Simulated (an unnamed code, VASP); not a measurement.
# Cross-check of SnTe between VASP and the unnamed code

Aim: how closely do two programs agree when they are given the same cell, functional and k mesh? The cell is taken from a series of runs on this material, whose earlier steps may have relaxed, scaled, displaced or heated it; both programs get it as it stands.

Program: the unnamed code. Level of theory: plane waves, with VASP 6.6.1 beside it; LDA. Results are calculated unless marked as measured.

### 1. Starting point

Symmetry: Fm-3m, No. 225, cubic system. Conventional cell: a = 6.358 Å, b = 6.358 Å, c = 6.358 Å, α = 90.00°, β = 90.00°, γ = 90.00°. Sn has 6 Te at 3.18 Å nearest. Nearest to Te lie 6 Sn at 3.18 Å. Farther neighbours and most contacts between anions are not listed.

As a file:

```xyz
2
Lattice="0.0000 3.1790 3.1790 3.1790 0.0000 3.1790 3.1790 3.1790 0.0000" Properties=species:S:1:pos:R:3 pbc="T T T"
Sn    0.0000    0.0000    0.0000
Te    3.1790    3.1790    3.1790
```

### 2. VASP: single point, LDA

A single point takes one fixed geometry, so differences don't come from the geometry; what else differs is listed under the comparison.

Lines of VASP's logs that name or quote its potential files are left out.

INCAR

```
SYSTEM = SnTe
PREC = Accurate
ENCUT = 500
EDIFF = 1E-06
NELM = 120
ISMEAR = 0
SIGMA = 0.01
LREAL = .FALSE.
ALGO = Normal
GGA = PW92
NBANDS = 16
LORBIT = 11
LWAVE = .FALSE.
LCHARG = .FALSE.
ISIF = 2
LASPH = .TRUE.
GGA_COMPAT = .FALSE.
```

POSCAR

```
SnTe
1.0
    0.0000000000      3.1789949728      3.1789949728
    3.1789949728      0.0000000000      3.1789949728
    3.1789949728      3.1789949728      0.0000000000
Sn Te
1 1
Direct
    0.0000000000      0.0000000000      0.0000000000
    0.5000000000      0.5000000000      0.5000000000
```

KPOINTS

```
Automatic mesh
0
Gamma
12 12 12
0 0 0
```

The projector-augmented-wave data sets are Sn_d and Te (LDA family, release 64).

Run with:

```
$ mpirun -np 1 vasp_std
```

Numbers of over 12 decimals in the logs are rounded to 6 here.

The log of the run:

```text
[banner, memory and clock lines left out]
running    1 mpi-ranks, on    1 nodes
 distrk:  each k-point on    1 cores,    1 groups
 distr:  one band on    1 cores,    1 groups

 POSCAR found type information on POSCAR SnTe
 POSCAR found :  2 types and       2 ions
|                                                                             |
|               ----> ADVICE to this user running VASP <----                  |
|                                                                             |
|     You enforced a specific xc type in the INCAR file but a different       |
|     [... a line on the potential file left out ...]
|     I HOPE YOU KNOW WHAT YOU ARE DOING!                                     |
|                                                                             |

 LDA part: xc-table for (Slater(with rela. corr.)+PW92), standard interpolation
 POSCAR, INCAR and KPOINTS ok, starting setup
 FFT: planning ... GRIDC
 FFT: planning ... GRID_SOFT
 FFT: planning ... GRID
 WAVECAR not read
 entering main loop
       N       E                     dE             d eps       ncg     rms          rms(c)
DAV:   1     0.123326488765E+03    0.12333E+03   -0.94524E+03  2312   0.140E+03
DAV:   2     0.176353771971E+01   -0.12156E+03   -0.11851E+03  2512   0.346E+02
DAV:   3    -0.856918134064E+01   -0.10333E+02   -0.10306E+02  2896   0.891E+01
DAV:   4    -0.885473055735E+01   -0.28555E+00   -0.28549E+00  2752   0.161E+01
DAV:   5    -0.886754986771E+01   -0.12819E-01   -0.12819E-01  3408   0.320E+00    0.422E+00
DAV:   6    -0.879993537200E+01    0.67614E-01   -0.15516E-01  3208   0.263E+00    0.271E+00
DAV:   7    -0.879571146839E+01    0.42239E-02   -0.44272E-02  2976   0.107E+00    0.828E-01
DAV:   8    -0.879494946427E+01    0.76200E-03   -0.59576E-03  2960   0.626E-01    0.140E-01
DAV:   9    -0.879494577162E+01    0.36926E-05   -0.55989E-04  3304   0.194E-01    0.400E-02
DAV:  10    -0.879493820779E+01    0.75638E-05   -0.40235E-05  3032   0.481E-02    0.281E-02
DAV:  11    -0.879493736807E+01    0.83973E-06   -0.16130E-05  3088   0.270E-02    0.150E-02
DAV:  12    -0.879493747520E+01   -0.10713E-06   -0.11855E-06  2216   0.653E-03
   1 F= -.87949375E+01 E0= -.87949373E+01  d E =-.274536E-06
```

Hardware: 1 MPI rank of Intel Xeon 6975P-C (Granite Rapids), shared host.

From OUTCAR (step 2):

```text
ion  position               nearest neighbor table
   1  0.000  0.000  0.000-   2 3.18   2 3.18   2 3.18   2 3.18   2 3.18   2 3.18
   2  0.500  0.500  0.500-   1 3.18   1 3.18   1 3.18   1 3.18   1 3.18   1 3.18

  LATTYP: Found a face centered cubic cell.
 ALAT       =     6.3579899456

 Subroutine GETGRP returns: Found 48 space group operations
 (whereof 48 operations were pure point group operations)

The static configuration has the point symmetry O_h .

 Found     72 irreducible k-points:

   k-points           NKPTS =     72   k-points in BZ     NKDIM =     72   number of bands    NBANDS=     16

   dimension x,y,z NGX =    36 NGY =   36 NGZ =   36
   dimension x,y,z NGXF=    72 NGYF=   72 NGZF=   72

   ENCUT  =  500.0 eV  36.75 Ry    6.06 a.u.   8.20  8.20  8.20*2*pi/ulx,y,z

   NELECT =      20.0000    total number of electrons

 k-points in reciprocal lattice and weights: Automatic mesh
   0.00000000  0.00000000  0.00000000       0.001
   0.08333333  0.00000000  0.00000000       0.005
   0.16666667  0.00000000  0.00000000       0.005
   0.25000000  0.00000000  0.00000000       0.005
   0.33333333  0.00000000  0.00000000       0.005
   0.41666667  0.00000000  0.00000000       0.005
   0.50000000  0.00000000  0.00000000       0.002
   0.08333333  0.08333333  0.00000000       0.003
   0.16666667  0.08333333  0.00000000       0.014
[...]
-0.33333333  0.50000000  0.16666667       0.007
  -0.25000000  0.50000000  0.25000000       0.003

 average (electrostatic) potential at core
       1-100.7682       2 -88.9896

 E-fermi :   6.3942

 k-point     1 :       0.0000    0.0000    0.0000
  band No.  band energies     occupation
    ...
      6      -6.2155      2.00000
      7       1.5104      2.00000
      8       4.3604      2.00000
      9       4.3604      2.00000
     10       4.3604      2.00000
     11       9.6371      0.00000
     12       9.6371      0.00000
     13       9.6371      0.00000
     14      11.2339      0.00000
     15      11.2339      0.00000
    ...

 k-point     2 :       0.0833    0.0000    0.0000
  band No.  band energies     occupation
    ...
      6      -6.1591      2.00000
      7       1.2110      2.00000
      8       4.3708      2.00000
      9       4.3708      2.00000
     10       4.5709      2.00000
     11       9.3208      0.00000
     12       9.3208      0.00000
     13       9.3242      0.00000
     14      11.1659      0.00000
     15      11.3758      0.00000
    ...

 k-point     3 :       0.1667    0.0000    0.0000
  band No.  band energies     occupation
    ...
      6      -5.9941      2.00000
      7       0.5250      2.00000
      8       4.4055      2.00000
      9       4.4055      2.00000
     10       4.9964      2.00000
     11       8.6563      0.00000
     12       8.6563      0.00000
     13       8.6645      0.00000
     14      11.1916      0.00000
     15      11.7761      0.00000
    ...

  Total       -1.0285745     -1.0285745     -1.0285745     -0.0000000     -0.0000000     -0.0000000
  in kB      -25.6476051    -25.6476051    -25.6476051     -0.0000000     -0.0000000     -0.0000000
  external PRESSURE =     -25.6476051 kB  Pullay stress =       0.0000000 kB

  energy-cutoff  :      500.00
  volume of cell :       64.25
      direct lattice vectors                 reciprocal lattice vectors
     0.000000000  3.178994973  3.178994973    -0.157282413  0.157282413  0.157282413
     3.178994973  0.000000000  3.178994973     0.157282413 -0.157282413  0.157282413
     3.178994973  3.178994973  0.000000000     0.157282413  0.157282413 -0.157282413

 POSITION                                       TOTAL-FORCE (eV/Angst)
 -----------------------------------------------------------------------------------
      0.00000      0.00000      0.00000         0.000000     -0.000000      0.000000
      3.17899      3.17899      3.17899        -0.000000      0.000000     -0.000000
 -----------------------------------------------------------------------------------
    total drift:                               -0.000000      0.000000      0.000000

  FREE ENERGIE OF THE ION-ELECTRON SYSTEM (eV)
  ---------------------------------------------------
  free  energy   TOTEN  =        -8.7949374752 eV

  energy  without entropy=       -8.7949372007  energy(sigma->0) =       -8.79493734

 total charge
# of ion       s       p       d       tot
------------------------------------------
    1        1.379   0.733   9.978  12.090
    2        1.390   1.962   0.028   3.379
--------------------------------------------------
tot          2.769   2.695  10.006  15.469

[... 3 further parts left out ...]
```

The run ends at a pressure of -2.56 GPa.

### 3. The unnamed code: single point, LDA

The unnamed code runs on its PAW soft_1 files.

The same cell, functional (in two slightly different forms), mesh and smearing now go to the unnamed code, which takes its cutoff from its data sets.

input.yaml

```yaml
crystal:
  lattice:
    - [0.0, 3.1789949728, 3.1789949728]
    - [3.1789949728, 0.0, 3.1789949728]
    - [3.1789949728, 3.1789949728, 0.0]
  atoms:
    - { symbol: Sn, position: [0.0, 0.0, 0.0] }
    - { symbol: Te, position: [0.5, 0.5, 0.5] }
kpoints:
  mp_grid: { grid: [12, 12, 12] }
hamiltonian:
  xc: lda
  pseudopotentials: { kind: paw, paw: { folder: soft_1 }, xc_functional: pbe }
scf:
  occupations: { method: gaussian, width: 0.01 }
output:
  forces: true
  stress: true
  eigenvalues: true
```

Run with:

```
$ dft run input.yaml --threads 4 --pin off --max-ram 10240MiB --backend cpu --events-out ev --progress --plain --runs-dir out
```

The log of the run:

```text
Engine: dft, aarch64-unknown-linux-gnu
Pseudopotentials: kind: paw
Pseudopotential: Sn, paw, valence charge 14, recommended cutoff 420 eV (normal), soft_1/Sn.paw
Pseudopotential: Te, paw, valence charge 16, recommended cutoff 420 eV (normal), soft_1/Te.paw
Functional definition: SPW92
  exchange = slater_x
  correlation = pw_c
Crystal: 2 atoms, lattice volume = 64.254 Å³
Basis set: ecut = 420 eV, 1243 PW (Γ)
Bands: 19, of which v1, the nominal top of the filled ones, is band 15 counted from 1 (14 counted from 0)
Symmetry: 48 space group operations
Space group: Fm-3m (ITA 225), of the structure as read, at distance tolerance 4.0e-5 Å
k-points: 72 of 1728
Non-local potential: Sn, projectors of the file, l = 0: 2, l = 1: 2, l = 2: 2, l = 3: 1
Non-local potential: Te, projectors of the file, l = 0: 2, l = 1: 2, l = 2: 2, l = 3: 1
PAW form: soft (Blöchl's): semilocal exchange-correlation on the pseudo side does not see the compensation charge
PAW frozen core: Sn, regenerated for the run's functional, and the local potential with it (the file was generated under x = pbe(κ = 0.804, μ = 0.219515), c = pbe(β = 0.066725))
PAW frozen core: Te, regenerated for the run's functional, and the local potential with it (the file was generated under x = pbe(κ = 0.804, μ = 0.219515), c = pbe(β = 0.066725))
PAW one-centre angular grid: Sn, 590 points (default); XC on 64 Gauss nodes
PAW one-centre angular grid: Te, 590 points (default); XC on 64 Gauss nodes
Initial density: superposition of atomic densities (chi_scale 0.1, normalization cell, long waves kept (reshape's long-wave potential 0.00 eV rms))
Initial wavefunctions: pseudopotential atomic-orbital guess
Functional: x = slater, c = lda
SCF iter   1: F=—  HF=-12707.397244 eV  |F-HF|=—  |Δ(HF+E_count)|=         —  Δρ=1.06e-2  dr2=8.76e-2  ethr=3.10e-3  ⟨swp⟩=7.6  Hψ=8267  notcnv=0
preconditioner: auto → none  [insulator: Δε(μ)=0.014 eV  Ē_g=8.572 eV  σ=0.010 eV  W_gap=0.68  n_scr=14 (ndim 8)  ℏωp=14.6 eV  f_vac=0.000  D(μ)=0.32/eV (n_scr^D=0)  ε∞_Penn≈3.9]
SCF iter   2: F=—  HF=-12707.382063 eV  |F-HF|=—  |Δ(HF+E_count)|=   1.52e-2  Δρ=5.06e-3  dr2=2.16e-2  ethr=2.92e-4  ⟨swp⟩=2.0  Hψ=2263  notcnv=0
SCF iter   3: F=—  HF=-12707.379417 eV  |F-HF|=—  |Δ(HF+E_count)|=   2.65e-3  Δρ=4.17e-4  dr2=6.87e-5  ethr=7.19e-5  ⟨swp⟩=2.9  Hψ=2116  notcnv=0
SCF iter   4: F=—  HF=-12707.379465 eV  |F-HF|=—  |Δ(HF+E_count)|=   4.75e-5  Δρ=1.48e-4  dr2=5.31e-6  ethr=2.29e-7  ⟨swp⟩=2.2  Hψ=2588  notcnv=0
SCF iter   5: F=—  HF=-12707.379465 eV  |F-HF|=—  |Δ(HF+E_count)|=   5.79e-7  Δρ=2.77e-5  dr2=4.11e-7  ethr=1.77e-8  ⟨swp⟩=2.0  Hψ=2445  notcnv=0
SCF iter   6: F=-12707.379465 eV  HF=-12707.379465 eV  |F-HF|=2.14e-8  |Δ(HF+E_count)|=   2.10e-7  Δρ=5.57e-6  dr2=1.41e-8  ethr=3.33e-10  ⟨swp⟩=6.5  Hψ=6867  notcnv=0
SCF 1 converged in 6 iterations: F = -12707.379465 eV  dr2 = 1.41e-8
  greatest PAW one-centre occupation: 0.999 electrons in one spin orbital (limit 2), on the Te atom at site 1 (counted from 0), in its partial waves of l = 2
SCF converged after 6 iterations
Free energy (F): -12707.379465 eV
Harris-Foulkes:  -12707.379465 eV  (|F-HF|=2.14e-8)
Internal energy: -12707.379463 eV  (E = F + TS)
E sigma→0 (E₀):  -12707.379464 eV
Entropy (-TS):   -0.000002 eV (-0.001 meV/atom)
Fermi energy:    8.938366 eV
--- Per-component energies (eV) ---
  E_band       = -371.091798
  E_kinetic    = 340.251180
  E_local      = -2733.926921  (includes V_loc(G=0)·N_el)
  E_nonlocal   = 221.097287
  E_hartree    = 1353.358754
  E_xc         = -246.836972
  E_vxc        = -183.328093  (∫ρ·V_xc dr)
  E_paw        = -8742.836745  (= ΣΔE_a)
  E_vpaw       = -721.910905  (= ΣTr[D̂ρ^β])
  E_aug_tail   = 0.000353  (compensation charges beyond the density's cutoff)
  E_ewald      = -2899.589933
  E_core_change = 1.103533  (= ΣΔE_core)
  E_smearing   = -0.000002  (= −TS)
  E_closure    = -0.000000  (closes the sum)
  Σ components = -12707.379465   (vs F -12707.379465, Δ=0.00e0)
--- Forces (eV/Å), atoms counted from 1 ---
  atom   1  Sn    -0.00000000     0.00000000    -0.00000000
  atom   2  Te     0.00000000     0.00000000     0.00000000
  max |Σ_I F_I| component: 3.35e-29 eV/Å
--- Stress (GPa, compression-positive) ---
       -2.588621      -0.000000       0.000000
       -0.000000      -2.588621      -0.000000
        0.000000       0.000000      -2.588621
  P = ⅓ Tr σ = -2.5886 GPa (-25.886 kbar)
--- Band table (eV; the first three rows and the last of 72) ---
  k-point 0: bands = [... 11 lower, 4.0124, 6.9204, 6.9204, 6.9204, 12.1943, 12.1943, 12.1943, 13.8400]
  k-point 1: bands = [... 11 lower, 3.7194, 6.9309, 6.9309, 7.1252, 11.8809, 11.8816, 11.8816, 13.7633]
  k-point 2: bands = [... 11 lower, 3.0437, 6.9655, 6.9655, 7.5428, 11.2188, 11.2203, 11.2203, 13.7799]
  k-point 71: bands = [... 11 lower, 1.5971, 4.3263, 4.3263, 8.1482, 9.7657, 13.5652, 13.5652, 14.8722]
```

It took 2.2 s on 4 threads of Arm Neoverse N1, shared host; peak memory 0.37 GiB.

The run ends at a pressure of -2.59 GPa.

### 4. Comparison

Known differences besides the potentials themselves: the data sets hold 30 valence electrons in the unnamed code (on its PAW soft_1 files) and 20 in VASP; the cutoff is 420 eV in the unnamed code and 500 eV in VASP; VASP's log shows a relativistic correction to its local exchange, the unnamed code's none. Total energies have different zeros and are not compared.

Both answers:

```
              quantity  unnamed  VASP  difference
        pressure (GPa)   -2.59  -2.56       -0.02
gap on the k mesh (eV)   0.033  0.043      -0.010
```

A gap on the mesh is an upper bound, since the band edges may lie between its points.

### 5. Summary of results

* difference in gap on the k mesh (single point, LDA): -0.010 eV

What this shows: The difference in gap on the k mesh is -0.010 eV (single point, LDA), within the 0.08 eV picked in this series as the mark of a large difference. The data sets hold unlike numbers of valence electrons (30 in the unnamed code and 20 in VASP), so part of the differences may come from the potentials. How closely two codes agree says nothing of how well the functional describes the real material.

[Lines on the potential files, build, host, timing and source positions are cut from VASP's logs without a mark.]

[Logs are printed without paths, hosts, clocks, repeated set-up lines and the standing remarks that a program may print on its own settings, such as how far it seeks lower states.]

[Hosts, paths, dates, database ids (printed as entryN), source tags and the programs' standing remarks are cut or masked in the printed files.]

[VASP runs that did not converge can be left out without a line of their own.]
